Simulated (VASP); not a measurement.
## LaC2: cell size against the level of theory

How close do the usual functionals, with and without dispersion, come to the cell of LaC2? The levels: LDA, PBEsol, r2SCAN, r2SCAN + rVV10, vdW-DF-cx, r2SCAN + D4 and HSE06. LASPH is on for some levels and off for others; the table marks which. The start is a cell from a database of measured crystal structures.

Method: LDA; plane waves and PAW (La, C), in the first sound run; inputs show where later runs differ, in VASP 6.6.1.

**1. The structure**

Before any relaxation, the start is as follows. The structure is tetragonal, space group I4/mmm (No. 139). Conventional cell: a = 3.934 Å, b = 3.934 Å, c = 6.572 Å, α = 90.00°, β = 90.00°, γ = 90.00°. Nearest to La lie 10 C at 2.65 to 2.85 Å. C has 1 C at 1.27 Å and 5 La at 2.65 to 2.85 Å nearest. Farther neighbours are not listed.

Coordinates:

```
La C
1.0
    -1.96700    1.96700    3.28600
     1.96700   -1.96700    3.28600
     1.96700    1.96700   -3.28600
La C
1 2
Direct
  0.00000 0.00000 0.00000
  0.40300 0.40300 0.00000
  0.59700 0.59700 0.00000
```

**2. Relaxation with LDA**

The start need not lie at this functional's minimum. ISIF = 3 frees volume, shape and positions, and EDIFFG sets the threshold on forces and stress at which the search stops. LDA, the lowest rung, knows the local density alone.

INCAR reads:

```
SYSTEM = LaC2
PREC = Accurate
ENCUT = 560
EDIFF = 1E-06
NELM = 100
ISMEAR = -1
SIGMA = 0.05
LREAL = .FALSE.
ALGO = Normal
GGA = CA
NBANDS = 15
LORBIT = 11
LWAVE = .FALSE.
LCHARG = .FALSE.
KPAR = 4
IBRION = 2
NSW = 60
ISIF = 3
EDIFFG = -0.01
```

POSCAR reads:

```
LaC2
1.0
   -1.9670000000      1.9670000000      3.2860000000
    1.9670000000     -1.9670000000      3.2860000000
    1.9670000000      1.9670000000     -3.2860000000
La C
1 2
Direct
    0.0000000000      0.0000000000      0.0000000000
    0.4030000000      0.4030000000      0.0000000000
    0.5970000000      0.5970000000      0.0000000000
```

KPOINTS reads:

```
Automatic mesh
0
Gamma
10 10 10
0 0 0
```

PAW data sets: La and C (PBE family, release 64).

The run is started by

```bash
$ mpirun -np 4 vasp_std
```

Output:

```text
[banner, memory and clock lines left out]
running    4 mpi-ranks, on    1 nodes
 distrk:  each k-point on    1 cores,    4 groups
 distr:  one band on    1 cores,    1 groups

 POSCAR found type information on POSCAR LaC
 POSCAR found :  2 types and       3 ions
|                                                                             |
|               ----> ADVICE to this user running VASP <----                  |
|                                                                             |
|     You enforced a specific xc type in the INCAR file but a different       |
|     [... a line on the potential file left out ...]
|     I HOPE YOU KNOW WHAT YOU ARE DOING!                                     |
|                                                                             |

 LDA part: xc-table for (Slater(with rela. corr.)+CA(PZ))
 , standard interpolation
 POSCAR, INCAR and KPOINTS ok, starting setup
 FFT: planning ... GRIDC
 FFT: planning ... GRID_SOFT
 FFT: planning ... GRID
 WAVECAR not read
 entering main loop
       N       E                     dE             d eps       ncg     rms          rms(c)
DAV:   1     0.161533866017E+03    0.16153E+03   -0.75081E+03  3124   0.180E+03
DAV:   2    -0.191907662887E+01   -0.16345E+03   -0.15573E+03  4343   0.258E+02
DAV:   3    -0.277044107721E+02   -0.25785E+02   -0.24621E+02  5128   0.130E+02
DAV:   4    -0.288760188402E+02   -0.11716E+01   -0.11689E+01  4879   0.283E+01
DAV:   5    -0.289555279631E+02   -0.79509E-01   -0.79462E-01  4832   0.596E+00    0.835E+00
DAV:   6    -0.262406220269E+02    0.27149E+01   -0.11068E+01  4817   0.194E+01    0.374E+00
DAV:   7    -0.261730227892E+02    0.67599E-01   -0.11128E+00  4800   0.678E+00    0.198E+00
DAV:   8    -0.261527084273E+02    0.20314E-01   -0.20704E-01  5557   0.433E+00    0.438E-01
DAV:   9    -0.261479728985E+02    0.47355E-02   -0.29821E-02  5280   0.134E+00    0.135E-01
DAV:  10    -0.261479203716E+02    0.52527E-04   -0.26216E-03  5111   0.444E-01    0.393E-02
DAV:  11    -0.261479326382E+02   -0.12267E-04   -0.13546E-04  4550   0.836E-02    0.254E-02
DAV:  12    -0.261479357699E+02   -0.31317E-05   -0.41020E-05  5610   0.640E-02    0.529E-03
DAV:  13    -0.261479352212E+02    0.54868E-06   -0.62431E-06  4942   0.209E-02
   1 F= -.26147935E+02 E0= -.26143002E+02  d E =-.261479E+02
 curvature:   0.00 expect dE= 0.000E+00 dE for cont linesearch  0.000E+00
 trial: gam= 0.00000 g(F)=  0.852E-01 g(S)=  0.693E-01 ort = 0.000E+00 (trialstep = 0.100E+01)
 search vector abs. value=  0.154E+00
 bond charge predicted
       N       E                     dE             d eps       ncg     rms          rms(c)
DAV:   1    -0.264358837426E+02   -0.28795E+00   -0.24280E+01  4375   0.485E+01    0.327E+00
DAV:   2    -0.261353320679E+02    0.30055E+00   -0.91615E-01  4433   0.860E+00    0.146E+00
DAV:   3    -0.260638230914E+02    0.71509E-01   -0.33639E-01  5226   0.511E+00    0.478E-01
DAV:   4    -0.260645328861E+02   -0.70979E-03   -0.30204E-02  5541   0.113E+00    0.231E-01
DAV:   5    -0.260645285070E+02    0.43791E-05   -0.23783E-03  4725   0.345E-01    0.158E-01
DAV:   6    -0.260648224357E+02   -0.29393E-03   -0.13984E-03  5673   0.381E-01    0.296E-02
DAV:   7    -0.260648043824E+02    0.18053E-04   -0.22378E-04  5660   0.138E-01    0.177E-02
DAV:   8    -0.260648003945E+02    0.39880E-05   -0.14430E-05  4280   0.366E-02    0.536E-03
DAV:   9    -0.260648002255E+02    0.16901E-06   -0.13435E-06  3315   0.143E-02
   2 F= -.26064800E+02 E0= -.26060131E+02  d E =0.831350E-01
[... from here on, the cycles between the ionic steps are left out ...]
   3 F= -.26171188E+02 E0= -.26166314E+02  d E =-.232531E-01
   4 F= -.26167715E+02 E0= -.26163089E+02  d E =0.347368E-02
   5 F= -.26189905E+02 E0= -.26185151E+02  d E =-.187166E-01
   6 F= -.26189903E+02 E0= -.26185152E+02  d E =-.187146E-01
   7 F= -.26190386E+02 E0= -.26185656E+02  d E =-.482991E-03
   8 F= -.26190398E+02 E0= -.26185675E+02  d E =-.495421E-03
   9 F= -.26189909E+02 E0= -.26185207E+02  d E =0.489001E-03
 trial-energy change:    0.000489  1 .order    0.000489   -0.000480    0.001458
 step:   0.1482(harm=  0.1482)  dis= 0.00025  next Energy=   -26.190458 (dE=-0.594E-04)
 bond charge predicted
       N       E                     dE             d eps       ncg     rms          rms(c)
DAV:   1    -0.261911169260E+02   -0.12073E-02   -0.30521E-02  4635   0.316E+00    0.120E-01
DAV:   2    -0.261905993953E+02    0.51753E-03   -0.14970E-03  5175   0.400E-01    0.594E-02
DAV:   3    -0.261904653813E+02    0.13401E-03   -0.33455E-04  5104   0.190E-01    0.204E-02
DAV:   4    -0.261904574536E+02    0.79277E-05   -0.51320E-05  5211   0.611E-02    0.679E-03
DAV:   5    -0.261904569326E+02    0.52094E-06   -0.70573E-06  5163   0.224E-02
  10 F= -.26190457E+02 E0= -.26185738E+02  d E =-.585767E-04
 curvature:  -0.12 expect dE=-0.254E-05 dE for cont linesearch -0.292E-07
 trial: gam=-0.01798 g(F)=  0.439E-05 g(S)=  0.169E-04 ort = 0.178E-04 (trialstep = 0.508E+00)
 search vector abs. value=  0.211E-04
 reached required accuracy - stopping structural energy minimisation
```

It took 2.5 min on 4 MPI ranks of Intel Xeon Platinum 8488C (Sapphire Rapids), shared host; peak memory 1.1 GiB.

The logs omit lines about the potential files and the build; timing stands in the text.

Parts of OUTCAR (step 2):

```text
ion  position               nearest neighbor table
   1  0.000  0.000  0.000-   2 2.65   3 2.65   3 2.85   2 2.85   3 2.85   3 2.85   3 2.85   2 2.85
                             2 2.85   2 2.85
   2  0.403  0.403  0.000-   3 1.27   1 2.65   1 2.85   1 2.85   1 2.85   1 2.85
   3  0.597  0.597  0.000-   2 1.27   1 2.65   1 2.85   1 2.85   1 2.85   1 2.85

  LATTYP: Found a body centered tetragonal cell.
 ALAT       =     3.9340000000
 C/A-ratio  =     1.6705643111

 Subroutine GETGRP returns: Found 16 space group operations
 (whereof 16 operations were pure point group operations)

The static configuration has the point symmetry D_4h.

 Found    102 irreducible k-points:

   k-points           NKPTS =    102   k-points in BZ     NKDIM =    102   number of bands    NBANDS=     15

   dimension x,y,z NGX =    36 NGY =   36 NGZ =   36
   dimension x,y,z NGXF=    72 NGYF=   72 NGZF=   72

   ENCUT  =  560.0 eV  41.16 Ry    6.42 a.u.   8.31  8.31  8.31*2*pi/ulx,y,z

   NELECT =      19.0000    total number of electrons

 k-points in reciprocal lattice and weights: Automatic mesh
   0.00000000  0.00000000  0.00000000       0.001
   0.10000000 -0.00000000  0.00000000       0.008
   0.20000000 -0.00000000  0.00000000       0.008
   0.30000000  0.00000000  0.00000000       0.008
   0.40000000  0.00000000  0.00000000       0.008
   0.50000000 -0.00000000  0.00000000       0.004
   0.10000000  0.10000000  0.00000000       0.008
   0.20000000  0.10000000  0.00000000       0.016
   0.30000000  0.10000000  0.00000000       0.016
[...]
-0.40000000 -0.40000000  0.40000000       0.002
   0.50000000  0.50000000  0.50000000       0.001

 average (electrostatic) potential at core
       1 -95.8412       2 -46.8589       3 -46.8589

 E-fermi :   7.4134

 k-point     1 :       0.0000    0.0000    0.0000
  band No.  band energies     occupation
    ...
      7       2.7196      2.00000
      8       4.2935      2.00000
      9       4.2935      2.00000
     10       7.3226      1.72040
     11       7.3226      1.72040
     12       7.9469      0.00005
     13       9.5530      0.00000
     14      10.2658      0.00000
     15      10.3443      0.00000

 k-point     2 :       0.1000   -0.0000    0.0000
  band No.  band energies     occupation
    ...
      7       3.1959      2.00000
      8       4.1077      2.00000
      9       4.1103      2.00000
     10       7.3599      1.48933
     11       7.4644      0.52993
     12       8.1102      0.00000
     13       9.6917      0.00000
     14      10.2708      0.00000
     15      10.3047      0.00000

 k-point     3 :       0.2000   -0.0000    0.0000
  band No.  band energies     occupation
    ...
      5      -6.3602      2.00000
      6       1.6559      2.00000
      7       3.3623      2.00000
      8       3.6793      2.00000
      9       4.0732      2.00000
     10       7.5270      0.18705
     11       7.8541      0.00030
     12       8.5755      0.00000
     13       9.9502      0.00000
     14      10.2447      0.00000
    ...

  Total       -0.0199040     -0.0199040     -0.0161558      0.0000000      0.0000000      0.0000000
  in kB       -0.6578610     -0.6578610     -0.5339765      0.0000000      0.0000000      0.0000000
  external PRESSURE =      -0.6165661 kB  Pullay stress =       0.0000000 kB

  energy-cutoff  :      560.00
  volume of cell :       48.47
      direct lattice vectors                 reciprocal lattice vectors
    -1.930481411  1.930481411  3.251815107     0.000000000  0.259002753  0.153760280
     1.930481411 -1.930481411  3.251815107     0.259002753  0.000000000  0.153760280
     1.930481411  1.930481411 -3.251815107     0.259002753  0.259002753  0.000000000

 POSITION                                       TOTAL-FORCE (eV/Angst)
 -----------------------------------------------------------------------------------
      1.93048      1.93048     -3.25182        -0.000000     -0.000000     -0.000000
      0.00000      0.00000      2.60806        -0.000000     -0.000000     -0.006748
      0.00000      0.00000      3.89557         0.000000      0.000000      0.006748
 -----------------------------------------------------------------------------------
    total drift:                               -0.000000     -0.000000      0.000000

  FREE ENERGIE OF THE ION-ELECTRON SYSTEM (eV)
  ---------------------------------------------------
  free  energy   TOTEN  =       -26.1904569326 eV

  energy  without entropy=      -26.1810198936  energy(sigma->0) =      -26.18573841

 reached required accuracy - stopping structural energy minimisation

 total charge
# of ion       s       p       d       f       tot
--------------------------------------------------
    1        2.040   5.660   0.685   0.174   8.559
    2        0.905   1.589   0.000   0.000   2.494
    3        0.905   1.589   0.000   0.000   2.494
--------------------------------------------------
tot          3.849   8.838   0.685   0.174  13.547

[... 3 further parts left out ...]
```

This run has no spin polarisation. Its electron count is odd, so without a moment it is a metal by construction. The PAW data sets were made with PBE, though LDA sets exist; this is a small mismatch. The run keeps the 16 symmetry operations of its start, so it cannot find a distortion of lower symmetry.

Relaxation path:

```
step  energy less that of the first step (eV)  largest force (eV/Å)  pressure (GPa)  volume (Å³)
   1                                   0.0000                0.9399           -3.48        50.86
   2                                   0.0831                3.4061           -3.87        48.19
   3                                  -0.0233                0.6121           -3.95        50.03
   4                                  -0.0198                0.5105            4.67        46.91
   5                                  -0.0420                0.0814           -0.07        48.50
   6                                  -0.0420                0.0711            0.01        48.47
   7                                  -0.0425                0.0469            0.05        48.47
   8                                  -0.0425                0.0764            0.07        48.47
   9                                  -0.0420                0.2042           -0.44        48.50
  10                                  -0.0425                0.0067           -0.06        48.47
```

```
conventional cell, symmetrised  before  after  change
                         a (Å)   3.934  3.861  -1.9 %
                         b (Å)   3.934  3.861  -1.9 %
                         c (Å)   6.572  6.504  -1.0 %
              volume (Å³/atom)   16.95  16.16  -4.7 %
```

The atoms that moved most (Å, as changes of fractional coordinates times the final cell):

```
atom     dx     dy      dz  length
  C2  0.000  0.000  -0.013   0.013
  C3  0.000  0.000   0.013   0.013
```

The relaxed structure:

```xyz
3
Lattice="-1.9305 1.9305 3.2518 1.9305 -1.9305 3.2518 1.9305 1.9305 -3.2518" Properties=species:S:1:pos:R:3 pbc="T T T"
La    0.0000    0.0000    0.0000
C     0.0000    0.0000    2.6081
C     0.0000    0.0000    3.8956
```

Numbers from this step:

```
electrons                       : 19
bands                           : 15
irreducible k-points            : 102
symmetry operations             : 16
free energy (TOTEN)             : -26.19 eV
energy at zero smearing         : -26.19 eV
Fermi energy                    : 7.413 eV
pressure                        : -0.06166 GPa
metallic                        : yes
SCF cycles over all ionic steps : 72
```

It ends with a largest force of 0.007 eV/Å and a pressure of -0.06 GPa. The volume lies -4.7 % from that of the database's start, which holds the thermal and zero-point expansion of its experiment. LDA is known to overbind. The conventional cell has a = 3.861 and c = 6.504 Å.

(Part 1 of 4 ends here.)

[Lines on the potential files, build, host, timing and source positions are cut from VASP's logs without a mark.]

[Logs are printed without paths, hosts, clocks, repeated set-up lines and the standing remarks that a program may print on its own settings, such as how far it seeks lower states.]

[Hosts, paths, dates, database ids (printed as entryN), source tags and the programs' standing remarks are cut or masked in the printed files.]

[A measured line is paired with the nearest computed mode of its activity, which favours agreement.]

[In band tables of VASP the shares of atoms and orbitals are scaled to a sum of 1 inside the atoms' spheres.]
